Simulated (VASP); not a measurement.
# HfPbO3 (Pm-3m) in VASP: notebook

The runs below take HfPbO3 through single point, with PBEsol.

Everything below comes from runs of VASP 6.6.1. Logs are shortened: lines on timing, memory, paths and dates and some standing lists are left out, and cuts for length are marked.

**1. The structure**

Symmetry: Pm-3m, No. 221, cubic system. Conventional cell: a = 4.155 Å, b = 4.155 Å, c = 4.155 Å, α = 90.00°, β = 90.00°, γ = 90.00°. Hf (site symmetry m-3m) is surrounded by 6 O at 2.08 Å. Pb (site symmetry m-3m) is surrounded by 12 O at 2.94 Å. O (site symmetry 4/mmm) is surrounded by 2 Hf at 2.08 Å.

The cell comes from a database or a generator and needn't be the stable form of this composition.

**2. Single point, PBEsol**

File INCAR:

```
PREC     = Accurate       # precision mode
ENCUT    = 520            # plane-wave cutoff, eV
EDIFF    = 1E-6           # SCF threshold, eV
ISMEAR   = 0              # smearing method
SIGMA    = 0.1            # smearing width, eV
LREAL    = F              # projectors in reciprocal space
LASPH    = T              # aspherical terms in the spheres
NELM     = 80             # most SCF steps
ALGO     = Normal         # electronic algorithm
ISIF     = 2              # what is computed and relaxed
LWAVE    = F              # write WAVECAR
LCHARG   = F              # write CHGCAR
GGA      = PS             # functional
NBANDS   = 29             # bands
```

File KPOINTS:

```
Automatic mesh
0
Gamma
  4 4 4
```

File POSCAR:

```
HfPbO3
1.0
    4.1554810000      0.0000000000      0.0000000000
    0.0000000000      4.1554810000      0.0000000000
    0.0000000000      0.0000000000      4.1554810000
Hf Pb O
1 1 3
Direct
    0.5000000000      0.5000000000      0.5000000000
    0.0000000000      0.0000000000      0.0000000000
    0.0000000000      0.5000000000      0.5000000000
    0.5000000000      0.0000000000      0.5000000000
    0.5000000000      0.5000000000      0.0000000000
```

Potentials or basis: VASP PAW PBE potentials, release 64 (Hf_pv, Pb_d, O).

Run with:

```sh
$ cat potpaw_PBE.64/Hf_pv/POTCAR potpaw_PBE.64/Pb_d/POTCAR potpaw_PBE.64/O/POTCAR > POTCAR
$ mpirun -np 1 vasp_std > vasp.out
```

OUTCAR:

```text
PREC = Accurate
   ENCUT = 520
   EDIFF = 1E-6
   ISMEAR = 0
   LREAL = F
   LASPH = T
   NELM = 80
   ISIF = 2
   GGA = PS

 ion  position               nearest neighbor table
   1  0.500  0.500  0.500-   3 2.08   4 2.08   5 2.08   5 2.08   4 2.08   3 2.08   2 3.60   2 3.60
                             2 3.60   2 3.60   2 3.60   2 3.60   2 3.60   2 3.60
   2  0.000  0.000  0.000-   3 2.94   4 2.94   5 2.94   3 2.94   4 2.94   3 2.94   5 2.94   3 2.94
                             4 2.94   5 2.94   4 2.94   5 2.94   1 3.60   1 3.60   1 3.60   1 3.60
   3  0.000  0.500  0.500-   1 2.08   1 2.08   2 2.94   2 2.94   2 2.94   2 2.94
   4  0.500  0.000  0.500-   1 2.08   1 2.08   2 2.94   2 2.94   2 2.94   2 2.94
   5  0.500  0.500  0.000-   1 2.08   1 2.08   2 2.94   2 2.94   2 2.94   2 2.94

  LATTYP: Found a simple cubic cell.
 ALAT       =     4.1554810000

  Lattice vectors:

 A1 = (   4.1554810000,   0.0000000000,   0.0000000000)
 A2 = (   0.0000000000,   4.1554810000,   0.0000000000)
 A3 = (   0.0000000000,   0.0000000000,   4.1554810000)

Analysis of symmetry for initial positions (statically):
=====================================================================
 Subroutine PRICEL returns:
 Original cell was already a primitive cell.

 Routine SETGRP: Setting up the symmetry group for a
 simple cubic supercell.

 Subroutine GETGRP returns: Found 48 space group operations
 (whereof 48 operations were pure point group operations)
 out of a pool of 48 trial point group operations.

The static configuration has the point symmetry O_h .

Analysis of symmetry for dynamics (positions and initial velocities):
=====================================================================
 Subroutine PRICEL returns:
 Original cell was already a primitive cell.

 Routine SETGRP: Setting up the symmetry group for a
 simple cubic supercell.

 Subroutine GETGRP returns: Found 48 space group operations
 (whereof 48 operations were pure point group operations)
 out of a pool of 48 trial point group operations.

The dynamic configuration has the point symmetry O_h .

 Subroutine INISYM returns: Found 48 space group operations
 (whereof 48 operations are pure point group operations),
 and found     1 'primitive' translations

----------------------------------------------------------------------------------------

                                     Primitive cell

  volume of cell :      71.7569

  direct lattice vectors                    reciprocal lattice vectors
     4.155481000  0.000000000  0.000000000     0.240646029  0.000000000  0.000000000
     0.000000000  4.155481000  0.000000000     0.000000000  0.240646029  0.000000000
     0.000000000  0.000000000  4.155481000     0.000000000  0.000000000  0.240646029

  length of vectors
     4.155481000  4.155481000  4.155481000     0.240646029  0.240646029  0.240646029

  position of ions in fractional coordinates (direct lattice)
     0.500000000  0.500000000  0.500000000
     0.000000000  0.000000000  0.000000000
     0.000000000  0.500000000  0.500000000
     0.500000000  0.000000000  0.500000000
     0.500000000  0.500000000  0.000000000

  ion indices of the primitive-cell ions
   primitive index   ion index
                 1           1
                 2           2
                 3           3
                 4           4
                 5           5

----------------------------------------------------------------------------------------

 KPOINTS: Automatic mesh

Automatic generation of k-mesh.
 Grid dimensions read from file:
 generate k-points for:    4    4    4

 Generating k-lattice:

  Cartesian coordinates                     Fractional coordinates (reciprocal lattice)
     0.060161507  0.000000000  0.000000000     0.250000000  0.000000000  0.000000000
     0.000000000  0.060161507  0.000000000     0.000000000  0.250000000  0.000000000
     0.000000000  0.000000000  0.060161507     0.000000000  0.000000000  0.250000000

  Length of vectors
     0.060161507  0.060161507  0.060161507

  Shift w.r.t. Gamma in fractional coordinates (k-lattice)
     0.000000000  0.000000000  0.000000000

 Subroutine IBZKPT returns following result:
 ===========================================

 Found     10 irreducible k-points:

 Following reciprocal coordinates:
            Coordinates               Weight
  0.000000  0.000000  0.000000      1.000000
  0.250000  0.000000  0.000000      6.000000
  0.500000  0.000000  0.000000      3.000000
  0.250000  0.250000  0.000000     12.000000
  0.500000  0.250000  0.000000     12.000000
  0.500000  0.500000  0.000000      3.000000
  0.250000  0.250000  0.250000      8.000000
  0.500000  0.250000  0.250000     12.000000
  0.500000  0.500000  0.250000      6.000000
  0.500000  0.500000  0.500000      1.000000
   k-points           NKPTS =     10   k-points in BZ     NKDIM =     10   number of bands    NBANDS=     29
   number of dos      NEDOS =    301   number of ions     NIONS =      5
   total plane-waves  NPLWV =  32768
   dimension x,y,z NGX =    32 NGY =   32 NGZ =   32
   dimension x,y,z NGXF=    64 NGYF=   64 NGZF=   64
   ions per type =               1   1   3
   NGX,Y,Z   is equivalent  to a cutoff of  12.80, 12.80, 12.80 a.u.
   NGXF,Y,Z  is equivalent  to a cutoff of  25.60, 25.60, 25.60 a.u.
 SYSTEM =  unknown system
   PREC   = accura    normal or accurate (medium, high low for compatibility)
   ISTART =      0    job   : 0-new  1-cont  2-samecut
   ICHARG =      2    charge: 1-file 2-atom 10-const
   ISPIN  =      1    spin polarized calculation?
   LNONCOLLINEAR =      F non collinear calculations
   LSORBIT =      F    spin-orbit coupling
   LASPH  =      T    aspherical Exc in radial PAW
   ENCUT  =  520.0 eV  38.22 Ry    6.18 a.u.   7.73  7.73  7.73*2*pi/ulx,y,z
   NELM   =     80;   NELMIN=  2; NELMDL= -5     # of ELM steps
   EDIFF  = 0.1E-05   stopping-criterion for ELM
   LREAL  =      F    real-space projection
   EDIFFG = 0.1E-04   stopping-criterion for IOM
   NSW    =      0    number of steps for IOM
   IBRION =     -1    ionic relax: 0-MD 1-quasi-New 2-CG
   NFREE  =      0    steps in history (QN), initial steepest desc. (CG)
   ISIF   =      2    stress and relaxation
   ISYM   =      2    0-nonsym 1-usesym 2-fastsym
   POTIM  = 0.5000    time-step for ionic-motion
   TEBEG  =    0.0;   TEEND  =   0.0 temperature during run
   PSTRESS=    0.0 pullay stress
   NELECT =      42.0000    total number of electrons
   NUPDOWN=      -1.0000    fix difference up-down
   EMIN   =  10.00;   EMAX   =-10.00  energy-range for DOS
   EFERMI =   0.00;   METHOD = LEGACY
   ISMEAR =     0;   SIGMA  =   0.10  broadening in eV -4-tet -1-fermi 0-gaus
   EFERMI_NEDOS =   21; number of points for ismear=-14 and -15
   IALGO  =     38    algorithm
   IMIX   =      4    mixing-type and parameters
     AMIX     =   0.40;   BMIX     =  1.00
     AMIX_MAG =   1.60;   BMIX_MAG =  1.00
  volume/ion in A,a.u.               =      14.35        96.85
  Fermi-wavevector in a.u.,A,eV,Ry     =   1.369420  2.587828 25.515152  1.875311
  Thomas-Fermi vector in A             =   2.495297
   LORBIT       =      0    0 simple, 1 ext, 2 COOP (PROOUT), +10 PAW based schemes
   GGA     = PS    functional components
   LHFCALC =     F    Hartree Fock is set to
   AEXX    =    0.0000 exact exchange contribution
   IVDW    =     0    specifies the selected vdW correction
   LEPSILON=     F    determine dielectric tensor
   LRPA    =     F    only Hartree local field effects (RPA)
 non-spin polarized calculation
 Gauss-broadening in eV      SIGMA  =   0.10
  energy-cutoff  :      520.00
  volume of cell :       71.76
 maximum number of plane-waves:      1956
 NGX is ok and might be reduce to    32
   NGX = 15   NGY = 15   NGZ = 15

 number of electron      42.0000007 magnetization

 Free energy of the ion-electron system (eV)
  ---------------------------------------------------
  ext. energy  EPLUGINS =         0.00000000
  ---------------------------------------------------
  free energy    TOTEN  =       -42.99457530 eV

  energy without entropy =      -42.99457530  energy(sigma->0) =      -42.99457530

 E-fermi :   4.4235     XC(G=0): -11.2222

 val. band max:        3.8618731745   @ k =   0.5000   0.5000   0.0000
 cond. band min:       6.1710396796   @ k =   0.5000   0.0000   0.0000
 fundamental gap:      2.3091665051
 Fermi energy:         4.4234858278

 k-point     1 :       0.0000    0.0000    0.0000
  band No.  band energies     occupation
      1     -24.8715      2.00000
      2     -24.8715      2.00000
      3     -24.8715      2.00000
      4     -13.1406      2.00000
      5     -12.4502      2.00000
      6     -12.4502      2.00000
[... 21 lines left out ...]
     28      12.1332      0.00000
     29      12.1332      0.00000

 k-point     2 :       0.2500    0.0000    0.0000
  band No.  band energies     occupation
      1     -24.9401      2.00000
      2     -24.8695      2.00000
      3     -24.8695      2.00000
      4     -12.9254      2.00000
      5     -12.3665      2.00000
      6     -12.2187      2.00000
[... 21 lines left out ...]
     28      12.3241      0.00000
     29      13.6603      0.00000

 k-point     3 :       0.5000    0.0000    0.0000
  band No.  band energies     occupation
      1     -25.0068      2.00000
      2     -24.8675      2.00000
      3     -24.8675      2.00000
      4     -12.7723      2.00000
      5     -12.2495      2.00000
      6     -11.9807      2.00000
[... 21 lines left out ...]
     28      12.4303      0.00000
     29      14.1413      0.00000

 k-point     4 :       0.2500    0.2500    0.0000
  band No.  band energies     occupation
      1     -24.9383      2.00000
      2     -24.9372      2.00000
      3     -24.8675      2.00000
      4     -12.7460      2.00000
      5     -12.1813      2.00000
      6     -12.1040      2.00000
[... 149 lines left out ...]
     28      14.5598      0.00000
     29      15.5395      0.00000

 k-point     9 :       0.5000    0.5000    0.2500
  band No.  band energies     occupation
      1     -24.9991      2.00000
      2     -24.9991      2.00000
      3     -24.9310      2.00000
      4     -12.3860      2.00000
      5     -12.0101      2.00000
      6     -12.0101      2.00000
[... 21 lines left out ...]
     28      14.0990      0.00000
     29      16.0647      0.00000

 k-point    10 :       0.5000    0.5000    0.5000
  band No.  band energies     occupation
      1     -24.9969      2.00000
      2     -24.9969      2.00000
      3     -24.9969      2.00000
      4     -12.1244      2.00000
      5     -12.1244      2.00000
      6     -12.1244      2.00000
[... 21 lines left out ...]
     28      14.2171      0.00000
     29      14.2171      0.00000

------------------------ aborting loop because EDIFF is reached ----------------------------------------

  FORCE on cell =-STRESS in cart. coord.  units (eV):
  Direction    XX          YY          ZZ          XY          YZ          ZX
  --------------------------------------------------------------------------------------
  -------------------------------------------------------------------------------------
  Total       -2.6184729     -2.6184729     -2.6184729      0.0000000     -0.0000000      0.0000000
  in kB      -58.4648389    -58.4648389    -58.4648389      0.0000000     -0.0000000      0.0000000
  external PRESSURE =     -58.4648389 kB  Pullay stress =       0.0000000 kB

 VOLUME and BASIS-vectors are now :
 -----------------------------------------------------------------------------
  energy-cutoff  :      520.00
  volume of cell :       71.76
      direct lattice vectors                 reciprocal lattice vectors
     4.155481000  0.000000000  0.000000000     0.240646029  0.000000000  0.000000000
     0.000000000  4.155481000  0.000000000     0.000000000  0.240646029  0.000000000
     0.000000000  0.000000000  4.155481000     0.000000000  0.000000000  0.240646029

 POSITION                                       TOTAL-FORCE (eV/Angst)
 -----------------------------------------------------------------------------------
      2.07774      2.07774      2.07774         0.000000      0.000000      0.000000
      0.00000      0.00000      0.00000         0.000000      0.000000      0.000000
      0.00000      2.07774      2.07774         0.000000      0.000000      0.000000
      2.07774      0.00000      2.07774         0.000000      0.000000      0.000000
      2.07774      2.07774      0.00000         0.000000      0.000000      0.000000
 -----------------------------------------------------------------------------------
    total drift:                                0.000000     -0.000000     -0.000000

  FREE ENERGIE OF THE ION-ELECTRON SYSTEM (eV)
  ---------------------------------------------------
  free  energy   TOTEN  =       -42.9945752954 eV

  energy  without entropy=      -42.9945752954  energy(sigma->0) =      -42.99457530
```

It took 8.8 s on 1 thread of Intel Xeon Platinum 8559C (Emerald Rapids), shared host; peak memory 0.18 GiB.

What came out:

| Property | Result |
| --- | --- |
| Free energy | -42.9946 eV |
| Pressure | -5.8 GPa |
| Band gap on the k mesh | 2.31 eV, indirect (least direct gap 2.38 eV) |

Levels at points of the mesh, in eV from the valence-band top:
```csv
k point,band 17,band 18,band 19,band 20,band 21,band 22,band 23,band 24,band 25,band 26
"(0.00, 0.00, 0.00)",-0.99,-0.99,-0.49,-0.49,-0.49,4.09,4.09,4.09,6.41,6.41
"(0.50, 0.00, 0.00)",-1.74,-1.24,-0.51,-0.51,-0.07,2.31,4.15,5.14,5.14,7.11
"(0.50, 0.50, 0.00)",-2.06,-2.06,-1.59,-1.06,0.00,4.29,4.40,4.40,6.41,6.41
"(0.50, 0.50, 0.50)",-3.85,-3.85,-0.02,-0.02,-0.02,5.68,5.68,5.68,7.88,7.88
```

Caveat: the PAW data sets were made with another functional, which shifts forces and pressure a little; spin-orbit coupling is left out, which as a rule narrows the gap of such compounds by several tenths of an eV. A k mesh can miss the band edges.

**3. Single point, PBEsol**

This run uses another cell than the first one, of 12.30 Å³/atom, 0.857 times its volume.

File INCAR:

```
SYSTEM = HfPbO3
  ALGO = Normal
  EDIFF = 1E-7
  ENCUT = 520
  GGA = PS
  ISIF = 2
  ISMEAR = 0
  LASPH = .True.
  LCHARG = .True.
  LELF = .True.
  LREAL = .False.
  LVHAR = .True.
  LWAVE = .False.
  NBANDS = 29
  NELM = 100
  PREC = Accurate
  SIGMA = 0.02
```

File KPOINTS:

```
k-points
0
Gamma
  8 8 8
  0 0 0
```

POSCAR, as its differences from that of step 2:

```diff
@@ -2,5 +2,5 @@
 1.0
-    4.1554810000      0.0000000000      0.0000000000
-    0.0000000000      4.1554810000      0.0000000000
-    0.0000000000      0.0000000000      4.1554810000
+    3.9470324488      0.0000000000      0.0000000000
+    0.0000000000      3.9470324488      0.0000000000
+    0.0000000000      0.0000000000      3.9470324488
 Hf Pb O
```

Potentials or basis: VASP PAW PBE potentials, release 64 (Hf_pv, Pb_d, O).

Run with:

```sh
$ cat potpaw_PBE.64/Hf_pv/POTCAR potpaw_PBE.64/Pb_d/POTCAR potpaw_PBE.64/O/POTCAR > POTCAR
$ mpirun -np 1 vasp_std > vasp.out
```

Run time: 30 s. Hardware: 1 thread of Intel Xeon Platinum 8559C (Emerald Rapids), shared host; peak memory 0.21 GiB.

The run converged. Its results:

| Property | Result |
| --- | --- |
| Free energy | -42.4282 eV |
| Pressure | 28.1 GPa |
| Band gap on the k mesh | 2.39 eV, direct |

Levels at points of the mesh, in eV from the valence-band top:
```tsv
k point	band 19	band 20	band 21	band 22	band 23	band 24
(0.00, 0.00, 0.00)	-0.60	-0.60	-0.60	4.09	4.09	4.09
(0.50, 0.00, 0.00)	-0.68	-0.68	0.00	2.39	4.13	5.58
(0.50, 0.50, 0.00)	-1.63	-1.02	-0.42	4.48	4.80	4.80
(0.50, 0.50, 0.50)	-0.47	-0.47	-0.47	6.29	6.29	6.29
```

Caveat: the pressure on the cell as given is tens of GPa; the PAW data sets were made with another functional, which shifts forces and pressure a little; spin-orbit coupling is left out, which as a rule narrows the gap of such compounds by several tenths of an eV. A hybrid or GW would open this gap; PBEsol tends to underestimate it.
